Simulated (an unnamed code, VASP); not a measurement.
# SnS2: VASP beside the unnamed code, part 2 of 2

Wanted: the spread between two codes on one cell, functional and k mesh. The cell is taken from a series of VASP runs on this material, whose earlier steps may have relaxed, scaled or displaced it; both programs get it as it stands.

VASP 6.6.1 and the unnamed code.

So far. Step 4 (Differences): A further unnamed-code single point at VASP's end cell gives 0.10 GPa where VASP has 0.01 GPa.

### 5. VASP: relaxation of cell and atoms, PBEsol with D3(BJ)

Level of this step: PBEsol with D3(BJ); plane waves and PAW (Sn_d, S) (VASP).

The relaxed volume is the usual yardstick between codes: its relative difference is about their pressure difference at one cell divided by the bulk modulus. The cell compared in this pair holds 63.38 Å³, against 79.81 Å³ for the pair before.

The input, INCAR:

```
SYSTEM = SnS2
PREC = Accurate
ENCUT = 450
EDIFF = 1E-07
NELM = 100
ISMEAR = 0
SIGMA = 0.03
LREAL = .FALSE.
ALGO = Normal
GGA = PS
IVDW = 12
NBANDS = 19
LORBIT = 11
LWAVE = .FALSE.
LCHARG = .FALSE.
KPAR = 4
IBRION = 2
NSW = 50
ISIF = 3
EDIFFG = -0.002
```

The input, POSCAR:

```
SnS2
1.0
    3.6252516912      0.0000000000      0.0000000000
   -1.8126258456      3.1395600597      0.0000000000
    0.0000000000      0.0000000000      5.5688251816
Sn S
1 2
Direct
    0.0000000000      0.0000000000      0.0000000000
    0.6666666667      0.3333333333      0.7353505650
    0.3333333333      0.6666666667      0.2646494350
```

The input, KPOINTS:

```
Automatic mesh
0
Gamma
10 10 6
0 0 0
```

The projector-augmented-wave data sets are Sn_d and S (PBE family, release 64).

Run with:

```console
$ mpirun -np 4 vasp_std
```

Numbers of over 12 decimals in the logs are rounded to 6 here.

The log of the run:

```text
[banner, memory and clock lines left out]
running    4 mpi-ranks, on    1 nodes
[...]
|                                                                             |
|               ----> ADVICE to this user running VASP <----                  |
|                                                                             |
|     You enforced a specific xc type in the INCAR file but a different       |
|     [... a line on the potential file left out ...]
|     I HOPE YOU KNOW WHAT YOU ARE DOING!                                     |
|                                                                             |

 LDA part: xc-table for (Slater+PW92), standard interpolation
 POSCAR, INCAR and KPOINTS ok, starting setup
[...]
entering main loop
       N       E                     dE             d eps       ncg     rms          rms(c)
DAV:   1     0.194961367342E+03    0.19496E+03   -0.11608E+04  2790   0.151E+03
DAV:   2     0.779513345816E+01   -0.18717E+03   -0.18090E+03  2899   0.379E+02
DAV:   3    -0.139082049065E+02   -0.21703E+02   -0.20966E+02  3408   0.115E+02
DAV:   4    -0.146573026280E+02   -0.74910E+00   -0.74748E+00  3336   0.220E+01
[...]
DAV:  12    -0.142276376944E+02   -0.17123E-05   -0.21240E-06  3443   0.106E-02    0.127E-02
DAV:  13    -0.142276382631E+02   -0.56865E-06   -0.99179E-07  2979   0.718E-03    0.226E-03
DAV:  14    -0.142276382645E+02   -0.14725E-08   -0.49424E-08  2196   0.167E-03
   1 F= -.15147075E+02 E0= -.15147075E+02  d E =-.151471E+02
[... from here on, the cycles between the ionic steps are left out ...]
   2 F= -.15147076E+02 E0= -.15147076E+02  d E =-.137180E-05
   3 F= -.15147077E+02 E0= -.15147077E+02  d E =-.239051E-05
   4 F= -.15147078E+02 E0= -.15147078E+02  d E =-.785462E-06
   5 F= -.15147080E+02 E0= -.15147080E+02  d E =-.234360E-05
   6 F= -.15147079E+02 E0= -.15147079E+02  d E =-.199501E-05
   7 F= -.15147080E+02 E0= -.15147080E+02  d E =-.260513E-05
   8 F= -.15147081E+02 E0= -.15147081E+02  d E =-.723358E-06
 trial-energy change:   -0.000001  1 .order   -0.000001   -0.000001   -0.000000
 step:   1.0178(harm=  1.0178)  dis= 0.00036  next Energy=   -15.147081 (dE=-0.935E-06)
 reached required accuracy - stopping structural energy minimisation
```

OUTCAR, selected parts (step 5):

```text
 Edisp (eV)   -0.91905

 Edisp (eV)   -0.91891

  Total       0.00404     0.00404    -0.00002    -0.00000     0.00000     0.00000
  in kB       0.10205     0.10205    -0.00045    -0.00000     0.00000     0.00000
  external pressure =        0.07 kB  Pullay stress =        0.00 kB

 POSITION                                       TOTAL-FORCE (eV/Angst)
 -----------------------------------------------------------------------------------
      1.81235      3.13909      0.00000         0.000000     -0.000000     -0.000000
      1.81235      1.04636      4.09936         0.000000      0.000000      0.000793
     -0.00000      2.09273      1.47406        -0.000000     -0.000000     -0.000793
 -----------------------------------------------------------------------------------
    total drift:                               -0.000000      0.000000     -0.000000

  FREE ENERGIE OF THE ION-ELECTRON SYSTEM (eV)
  ---------------------------------------------------
  free  energy   TOTEN  =       -15.1470807823 eV

  energy  without entropy=      -15.1470807823  energy(sigma->0) =      -15.14708078

[... 2 parts as in an earlier step ...]

[... 2 further parts left out ...]
[key lines of the parts left out:]
E-fermi :   5.9555
```

### 6. The unnamed code: relaxation of cell and atoms, PBEsol with D3(BJ)

The same cell, functional, mesh and smearing now go to the unnamed code, which takes its cutoff from its data sets.

The cell is taken from a series of VASP runs on this material, whose earlier steps may have relaxed, scaled or displaced it; both programs get it as it stands.

The input, input.yaml:

```yaml
crystal:
  lattice:
    - [3.6252516912, 0.0, 0.0]
    - [-1.8126258456, 3.1395600597, 0.0]
    - [0.0, 0.0, 5.5688251816]
  atoms:
    - { symbol: Sn, position: [0.0, 0.0, 0.0] }
    - { symbol: S, position: [0.6666666667, 0.3333333333, 0.735350565] }
    - { symbol: S, position: [0.3333333333, 0.6666666667, 0.264649435] }
hamiltonian:
  xc: pbesol
  pseudopotentials: { kind: paw }
  dispersion: d3bj
kpoints:
  mp_grid: { grid: [10, 10, 6] }
scf:
  occupations: { method: gaussian, width: 0.03 }
relax:
  f_tol: 0.01
  max_steps: 60
  cell: { stress_tol: 0.05 }
output:
  forces: true
  stress: true
```

Run with:

```console
$ dft run input.yaml --threads 4 --pin off --max-ram 9216MiB --backend cpu --events-out ev --progress --plain --runs-dir out
```

The log of the run:

```text
[...]
Crystal: 3 atoms, lattice volume = 63.383 Å³
Basis set: ecut = 420 eV, 1231 PW (Γ), exchange–correlation on 50×50×80 points (8 copies of the dense FFT grid, shifted against one another)
Bands: 17, of which v1, the nominal top of the filled ones, is band 13 counted from 1 (12 counted from 0)
Symmetry: 12 space group operations
[...]
k-points: 72 of 600
[...]
-0.000000       0.000000       0.014947
  P = ⅓ Tr σ = 0.0068 GPa (0.068 kbar)
--- Relaxed structure (3 steps of the walk, 2 accepted, 1 SCFs on fresh bases) ---
[...]
cell:  # Å, volume = 63.4443 Å³
    - [3.626203, 0.0, 0]
    - [-1.813102, 3.140384, 0]
    - [0, 1.4620833615822224e-19, 5.571314]
  atoms:
    - { symbol: Sn, position: [0, 0, 0] }
    - { symbol: S, position: [0.666667, 0.333333, 0.735494] }
    - { symbol: S, position: [0.333333, 0.666667, 0.264506] }
[key lines of the parts left out:]
SCF converged after 7 iterations
Free energy (F): -7721.711900 eV
Fermi energy:    8.197235 eV
```

Wall time 4.8 s (4 threads of Arm Neoverse V1, shared host); peak memory 0.41 GiB; 17 s of CPU time.

### 7. Comparison

What differs besides the data sets and the points named for the pairs above, as far as they apply: the unnamed code makes its cores anew for this functional, VASP keeps those of its PBE data sets. Total energies have different zeros and are not compared.

The two programs side by side:

```tsv
quantity	unnamed code	VASP	difference
volume (Å³)	63.44	63.42	+0.04 %
edge a after relaxation, in the typed setting (Å)	3.626	3.625	+0.04 %
edge c after relaxation, in the typed setting (Å)	5.571	5.573	-0.04 %
```

The walks stopped with 0.01 GPa left in the unnamed code and 0.01 GPa in VASP; each walk ends within a tolerance, so the volume difference is uncertain by about these residues over the bulk modulus, most in soft cells.

### 8. Outcome

| Item | Value |
| --- | --- |
| difference in volume (relaxation of cell and atoms, PBE) | 1.6 % |
| difference in volume (relaxation of cell and atoms, PBEsol with D3(BJ)) | 0.045 % |

**Reading.** The difference in volume is 1.6 % (relaxation of cell and atoms, PBE), beyond the 1.2 % picked in this series as the mark of a large difference, as far as the stopping tolerances let one tell. A pressure difference of 0.09 GPa at VASP's end cell goes with 1.6 % of volume, which implies a bulk modulus near 6 GPa: the cell is soft, so a small pressure moves it far. How closely two codes agree says nothing of how well the functional describes the real material.

[Lines on the potential files, build, host, timing and source positions are cut from VASP's logs without a mark.]

[Logs are printed without paths, hosts, clocks, repeated set-up lines and the standing remarks that a program may print on its own settings, such as how far it seeks lower states.]

[Hosts, paths, dates, database ids (printed as entryN), source tags and the programs' standing remarks are cut or masked in the printed files.]
